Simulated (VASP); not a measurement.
# Hf2SnC under strain, part 2 of 5

How does the pressure of Hf2SnC answer to a change of volume? The bands are shown for each cell. All runs use PBEsol. Left out of this account: 1 further run (fields: a reference on another mesh). The start is a computed cell from the Materials Project.

VASP 6.6.1; PBEsol; plane waves and PAW (Hf_pv, Sn_d, C).

Still holding for the runs below: Spin-orbit coupling is off here; with elements this heavy it splits and shifts levels by tenths of an eV or more.

So far, pressure (GPa): step 2 (bands, cell as listed) -2.95.

## (3) Bands, volume times 1.04

The cell is expanded evenly, with fractional positions held.

The input, INCAR:

```
SYSTEM = Hf2SnC
PREC = Accurate
ENCUT = 520
EDIFF = 1E-06
NELM = 100
ISMEAR = -1
SIGMA = 0.05
LREAL = .FALSE.
ALGO = Normal
GGA = PS
NBANDS = 59
LASPH = .TRUE.
LORBIT = 11
LWAVE = .FALSE.
LCHARG = .FALSE.
KPAR = 8
```

The input, POSCAR:

```
Hf2SnC
1.0
    3.3705704294      0.0000000000      0.0000000000
   -1.6852852147      2.9189996171      0.0000000000
    0.0000000000      0.0000000000     14.6059891638
Hf Sn C
4 2 2
Direct
    0.3333333300      0.6666666700      0.0843876500
    0.6666666700      0.3333333300      0.5843876500
    0.6666666700      0.3333333300      0.9156123500
    0.3333333300      0.6666666700      0.4156123500
    0.3333333300      0.6666666700      0.7500000000
    0.6666666700      0.3333333300      0.2500000000
    0.0000000000      0.0000000000      0.0000000000
    0.0000000000      0.0000000000      0.5000000000
```

The input, KPOINTS:

```
Automatic mesh
0
Gamma
10 10 2
0 0 0
```

The input, KPOINTS_OPT:

```
Line mode
12
Line-mode
Reciprocal
  0.00000000   0.00000000   0.00000000 GAMMA
  0.50000000   0.00000000   0.00000000 M

  0.50000000   0.00000000   0.00000000 M
  0.33333333   0.33333333   0.00000000 K

  0.33333333   0.33333333   0.00000000 K
  0.00000000   0.00000000   0.00000000 GAMMA

  0.00000000   0.00000000   0.00000000 GAMMA
  0.00000000   0.00000000   0.50000000 A

  0.00000000   0.00000000   0.50000000 A
  0.50000000   0.00000000   0.50000000 L

  0.50000000   0.00000000   0.50000000 L
  0.33333333   0.33333333   0.50000000 H

  0.33333333   0.33333333   0.50000000 H
  0.00000000   0.00000000   0.50000000 A

  0.50000000   0.00000000   0.50000000 L
  0.50000000   0.00000000   0.00000000 M

  0.33333333   0.33333333   0.00000000 K
  0.33333333   0.33333333   0.50000000 H
```

Potentials, in the order of the species: Hf_pv, Sn_d and C (PBE family, release 64).

On the command line:

```sh
$ mpirun -np 8 vasp_std
```

Log:

```text
[banner, memory and clock lines left out]
running    8 mpi-ranks, on    1 nodes
 distrk:  each k-point on    1 cores,    8 groups
 distr:  one band on    1 cores,    1 groups

 POSCAR found type information on POSCAR HfSnC
 POSCAR found :  3 types and       8 ions
 [... a notice as in an earlier step ...]

 [... a notice as in an earlier step ...]

 LDA part: xc-table for (Slater+PW92), standard interpolation
 POSCAR, INCAR and KPOINTS ok, starting setup
 FFT: planning ... GRIDC
 FFT: planning ... GRID_SOFT
 FFT: planning ... GRID
 WAVECAR not read
 entering main loop
       N       E                     dE             d eps       ncg     rms          rms(c)
DAV:   1     0.688839627459E+03    0.68884E+03   -0.35576E+04  3552   0.162E+03
DAV:   2     0.206757448854E+02   -0.66816E+03   -0.62290E+03  3336   0.486E+02
DAV:   3    -0.788755180067E+02   -0.99551E+02   -0.94575E+02  3810   0.142E+02
DAV:   4    -0.852047161809E+02   -0.63292E+01   -0.62079E+01  4256   0.346E+01
DAV:   5    -0.854244318046E+02   -0.21972E+00   -0.21914E+00  4240   0.692E+00    0.987E+01
DAV:   6    -0.764393193965E+02    0.89851E+01   -0.21531E+01  3941   0.163E+01    0.580E+01
DAV:   7    -0.765371466290E+02   -0.97827E-01   -0.59657E+00  3901   0.830E+00    0.183E+01
DAV:   8    -0.764989265928E+02    0.38220E-01   -0.50905E-01  3825   0.273E+00    0.353E+00
DAV:   9    -0.764778333109E+02    0.21093E-01   -0.10805E-01  4149   0.134E+00    0.201E+00
DAV:  10    -0.764758952149E+02    0.19381E-02   -0.21988E-02  4047   0.656E-01    0.118E+00
DAV:  11    -0.764753823565E+02    0.51286E-03   -0.26512E-03  4000   0.238E-01    0.329E-01
DAV:  12    -0.764753919388E+02   -0.95823E-05   -0.34299E-04  4033   0.648E-02    0.185E-01
DAV:  13    -0.764753691318E+02    0.22807E-04   -0.10819E-04  4048   0.338E-02    0.219E-02
DAV:  14    -0.764753691771E+02   -0.45330E-07   -0.10947E-05  3615   0.119E-02    0.237E-02
DAV:  15    -0.764753686307E+02    0.54642E-06   -0.12777E-06  2698   0.347E-03
   1 F= -.76475369E+02 E0= -.76464815E+02  d E =-.211064E-01
 Start KPOINTS_OPT (optional k-point list driver)
k-point batch [1-28\108]
       N       E                     dE             ncg
DAV:   1    -0.129567632431E+03   -0.60235E+05     3560
DAV:   2    -0.188106130364E+05   -0.18681E+05     3344
DAV:   3    -0.215623802272E+05   -0.27518E+04     3733
DAV:   4    -0.217354519257E+05   -0.17307E+03     4192
DAV:   5    -0.217414394043E+05   -0.59875E+01     4248
DAV:   6    -0.217416536227E+05   -0.21422E+00     4366
DAV:   7    -0.217416647555E+05   -0.11133E-01     4938
DAV:   8    -0.217416648137E+05   -0.58256E-04     4264
DAV:   9    -0.217416648148E+05   -0.10522E-05     2951
DAV:  10    -0.217416648151E+05   -0.29027E-06     2737
[...]
k-point batch [85-108\108]
       N       E                     dE             ncg
DAV:   1     0.156394255072E+03   -0.69152E+05     3057
DAV:   2    -0.154771582718E+05   -0.15634E+05     2856
DAV:   3    -0.177442564960E+05   -0.22671E+04     3158
DAV:   4    -0.178813412802E+05   -0.13708E+03     3616
DAV:   5    -0.178861086354E+05   -0.47674E+01     3680
DAV:   6    -0.178862808660E+05   -0.17223E+00     3703
DAV:   7    -0.178862887439E+05   -0.78779E-02     4245
DAV:   8    -0.178862887895E+05   -0.45583E-04     3668
DAV:   9    -0.178862887902E+05   -0.76332E-06     2533
```

Elapsed: 2 min, on 8 MPI ranks of Intel Xeon 6975P-C (Granite Rapids), shared host; peak memory 4.4 GiB; 13 min of CPU time.

From OUTCAR (step 3):

```text
  LATTYP: Found a hexagonal cell.
 ALAT       =     3.3705704294
 C/A-ratio  =     4.3333879145

 Found     28 irreducible k-points:

   dimension x,y,z NGX =    28 NGY =   28 NGZ =  112
   dimension x,y,z NGXF=    56 NGYF=   56 NGZF=  224

   ENCUT  =  520.0 eV  38.22 Ry    6.18 a.u.   6.27  6.27 27.16*2*pi/ulx,y,z

   NELECT =      76.0000    total number of electrons

 E-fermi :   6.9575

 k-point     1 :       0.0000    0.0000    0.0000
  band No.  band energies     occupation
    ...
     31       3.9166      2.00000
     32       3.9438      2.00000
     33       3.9438      2.00000
     34       4.4735      2.00000
     35       6.9805      0.77449
     36       7.6839      0.00000
     37       7.7886      0.00000
     38       7.7886      0.00000
     39       7.8321      0.00000
     40       7.8321      0.00000
    ...

 k-point     2 :       0.1000   -0.0000    0.0000
  band No.  band energies     occupation
    ...
     30       3.6419      2.00000
     31       3.9640      2.00000
     32       3.9875      2.00000
     33       4.2314      2.00000
     34       4.5112      2.00000
     35       7.0343      0.35440
     36       7.2758      0.00343
     37       7.3610      0.00063
     38       7.7592      0.00000
     39       7.9321      0.00000
    ...

  Total       -7.7645679     -7.7645679     -7.6204923      0.0000000      0.0000000      0.0000000
  in kB      -86.5684135    -86.5684135    -84.9620912      0.0000000      0.0000000      0.0000000
  external PRESSURE =     -86.0329727 kB  Pullay stress =       0.0000000 kB

  energy-cutoff  :      520.00
  volume of cell :      143.70
      direct lattice vectors                 reciprocal lattice vectors
     3.370570429  0.000000000  0.000000000     0.296685686  0.171291561  0.000000000
    -1.685285215  2.918999617  0.000000000     0.000000000  0.342583121  0.000000000
     0.000000000  0.000000000 14.605989164     0.000000000  0.000000000  0.068465065

 POSITION                                       TOTAL-FORCE (eV/Angst)
 -----------------------------------------------------------------------------------
     -0.00000      1.94600      1.23257         0.000000      0.000000     -0.422027
      1.68529      0.97300      8.53556        -0.000000     -0.000000     -0.422027
      1.68529      0.97300     13.37342        -0.000000     -0.000000      0.422027
     -0.00000      1.94600      6.07043         0.000000      0.000000      0.422027
     -0.00000      1.94600     10.95449        -0.000000      0.000000     -0.000000
      1.68529      0.97300      3.65150        -0.000000     -0.000000     -0.000000
      0.00000      0.00000      0.00000        -0.000000      0.000000     -0.000000
      0.00000      0.00000      7.30299         0.000000      0.000000     -0.000000
 -----------------------------------------------------------------------------------
    total drift:                               -0.000009      0.000005     -0.000000

  FREE ENERGIE OF THE ION-ELECTRON SYSTEM (eV)
  ---------------------------------------------------
  free  energy   TOTEN  =       -76.4753686307 eV

  energy  without entropy=      -76.4542622140  energy(sigma->0) =      -76.46481542

 total charge
# of ion       s       p       d       tot
------------------------------------------
    1        0.299   6.473   1.658   8.430
    2        0.299   6.473   1.658   8.430
    3        0.299   6.473   1.658   8.430
    4        0.299   6.473   1.658   8.430
    5        1.166   1.206   9.988  12.360
    6        1.166   1.206   9.988  12.360
    7        0.858   1.498   0.000   2.356
    8        0.858   1.498   0.000   2.356
--------------------------------------------------
tot          5.246  31.302  26.607  63.155

[... 3 parts as in an earlier step ...]

[... 7 further parts left out ...]
```

This step gave:

- free energy (TOTEN): -76.4754 eV
- energy at zero smearing: -76.4648 eV
- Fermi energy: 6.957 eV
- pressure: -8.603 GPa

Electronic bands along the path, in eV, zero at the Fermi level; # counts the bands kept:

| point | #11 | #12 | #13 | #14 | #15 | #16 | #17 | #18 |
| --- | --- | --- | --- | --- | --- | --- | --- | --- |
| Γ | 0.02 | 0.73 | 0.83 | 0.83 | 0.87 | 0.87 | 2.15 | 2.15 |
| 0.55 of the way | -1.49 | -1.11 | -1.06 | -0.77 | 1.23 | 1.27 | 1.65 | 1.91 |
| M | -2.23 | -2.07 | -1.87 | -1.83 | 1.15 | 1.45 | 2.05 | 2.21 |
| 0.45 of the way | -2.12 | -2.09 | -1.72 | -1.24 | -0.39 | 0.64 | 1.41 | 1.43 |
| K | -2.61 | -2.38 | -2.11 | -2.11 | -0.56 | 0.86 | 1.01 | 1.01 |
| 0.45 of the way | -1.77 | -1.32 | -0.66 | -0.66 | 0.03 | 0.11 | 0.67 | 1.68 |
| Γ | 0.02 | 0.73 | 0.83 | 0.83 | 0.87 | 0.87 | 2.15 | 2.15 |
| 0.45 of the way | 0.14 | 0.66 | 0.84 | 0.84 | 0.87 | 0.87 | 2.19 | 2.19 |
| A | 0.43 | 0.43 | 0.85 | 0.85 | 0.85 | 0.85 | 2.32 | 2.32 |
| 0.45 of the way | -0.88 | -0.88 | -0.30 | -0.30 | 1.29 | 1.29 | 1.37 | 1.37 |
| L | -2.14 | -2.14 | -1.84 | -1.84 | 1.66 | 1.66 | 1.69 | 1.69 |
| 0.45 of the way | -2.11 | -2.11 | -1.49 | -1.49 | 0.10 | 0.10 | 1.44 | 1.44 |
| H | -2.66 | -2.66 | -2.06 | -2.06 | 0.02 | 0.02 | 0.97 | 0.97 |
| 0.45 of the way | -1.58 | -1.58 | -0.50 | -0.50 | -0.17 | -0.17 | 1.47 | 1.47 |
| A | 0.43 | 0.43 | 0.85 | 0.85 | 0.85 | 0.85 | 2.32 | 2.32 |
| jump to L | -2.14 | -2.14 | -1.84 | -1.84 | 1.66 | 1.66 | 1.69 | 1.69 |
| 0.45 of the way | -2.19 | -2.09 | -1.86 | -1.83 | 1.32 | 1.52 | 1.90 | 2.01 |
| M | -2.23 | -2.07 | -1.87 | -1.83 | 1.15 | 1.45 | 2.05 | 2.21 |
| jump to K | -2.61 | -2.38 | -2.11 | -2.11 | -0.56 | 0.86 | 1.01 | 1.01 |
| 0.45 of the way | -2.64 | -2.46 | -2.09 | -2.09 | -0.42 | 0.58 | 1.00 | 1.00 |
| H | -2.66 | -2.66 | -2.06 | -2.06 | 0.02 | 0.02 | 0.97 | 0.97 |

Of the projections kept (Hf, Sn, C), the largest for each band there; the rest of the weight can lie on other orbitals:

| point | #11 | #12 | #13 | #14 | #15 | #16 | #17 | #18 |
| --- | --- | --- | --- | --- | --- | --- | --- | --- |
| Γ | Hf 0.87 | Hf 0.98 | Hf 0.99 | Hf 0.99 | Hf 1.00 | Hf 1.00 | Hf 0.90 | Hf 0.90 |
| M | Hf 0.61 | Hf 0.56 | Hf 0.98 | Hf 0.93 | Hf 0.81 | Hf 0.54 | Sn 0.55 | Hf 0.72 |
| K | Sn 0.52 | Hf 0.40 | Hf 0.62 | Hf 0.62 | Hf 0.94 | Hf 0.83 | Hf 0.80 | Hf 0.80 |
| Γ | Hf 0.87 | Hf 0.98 | Hf 0.99 | Hf 0.99 | Hf 1.00 | Hf 1.00 | Hf 0.90 | Hf 0.90 |
| A | Hf 0.93 | Hf 0.93 | Hf 0.99 | Hf 0.99 | Hf 0.99 | Hf 0.99 | Hf 0.93 | Hf 0.93 |
| L | Hf 0.59 | Hf 0.59 | Hf 0.95 | Hf 0.95 | Hf 0.76 | Hf 0.76 | Hf 0.49 | Hf 0.49 |

Force by atom:

| atom | x (eV/Å) | y (eV/Å) | z (eV/Å) | size |
| --- | --- | --- | --- | --- |
| Hf1 | 0.000 | 0.000 | -0.422 | 0.422 |
| Hf2 | 0.000 | 0.000 | -0.422 | 0.422 |
| Hf3 | 0.000 | 0.000 | 0.422 | 0.422 |
| Hf4 | 0.000 | 0.000 | 0.422 | 0.422 |
| Sn5 | 0.000 | 0.000 | 0.000 | 0.000 |
| Sn6 | 0.000 | 0.000 | 0.000 | 0.000 |
| C7 | 0.000 | 0.000 | 0.000 | 0.000 |
| C8 | 0.000 | 0.000 | 0.000 | 0.000 |

 The pressure is -8.60 GPa.

For the pressure, step 2 gave -2.95 GPa; this run, with cell volume +4.0 %, gives -8.60 GPa.

(Continued in part 3 of 5.)

[Lines on the potential files, build, host, timing and source positions are cut from VASP's logs without a mark.]

[Logs are printed without paths, hosts, clocks, repeated set-up lines and the standing remarks that a program may print on its own settings, such as how far it seeks lower states.]

[Hosts, paths, dates, database ids (printed as entryN), source tags and the programs' standing remarks are cut or masked in the printed files.]

[A measured line is paired with the nearest computed mode of its activity, which favours agreement.]

[In band tables of VASP the shares of atoms and orbitals are scaled to a sum of 1 inside the atoms' spheres.]
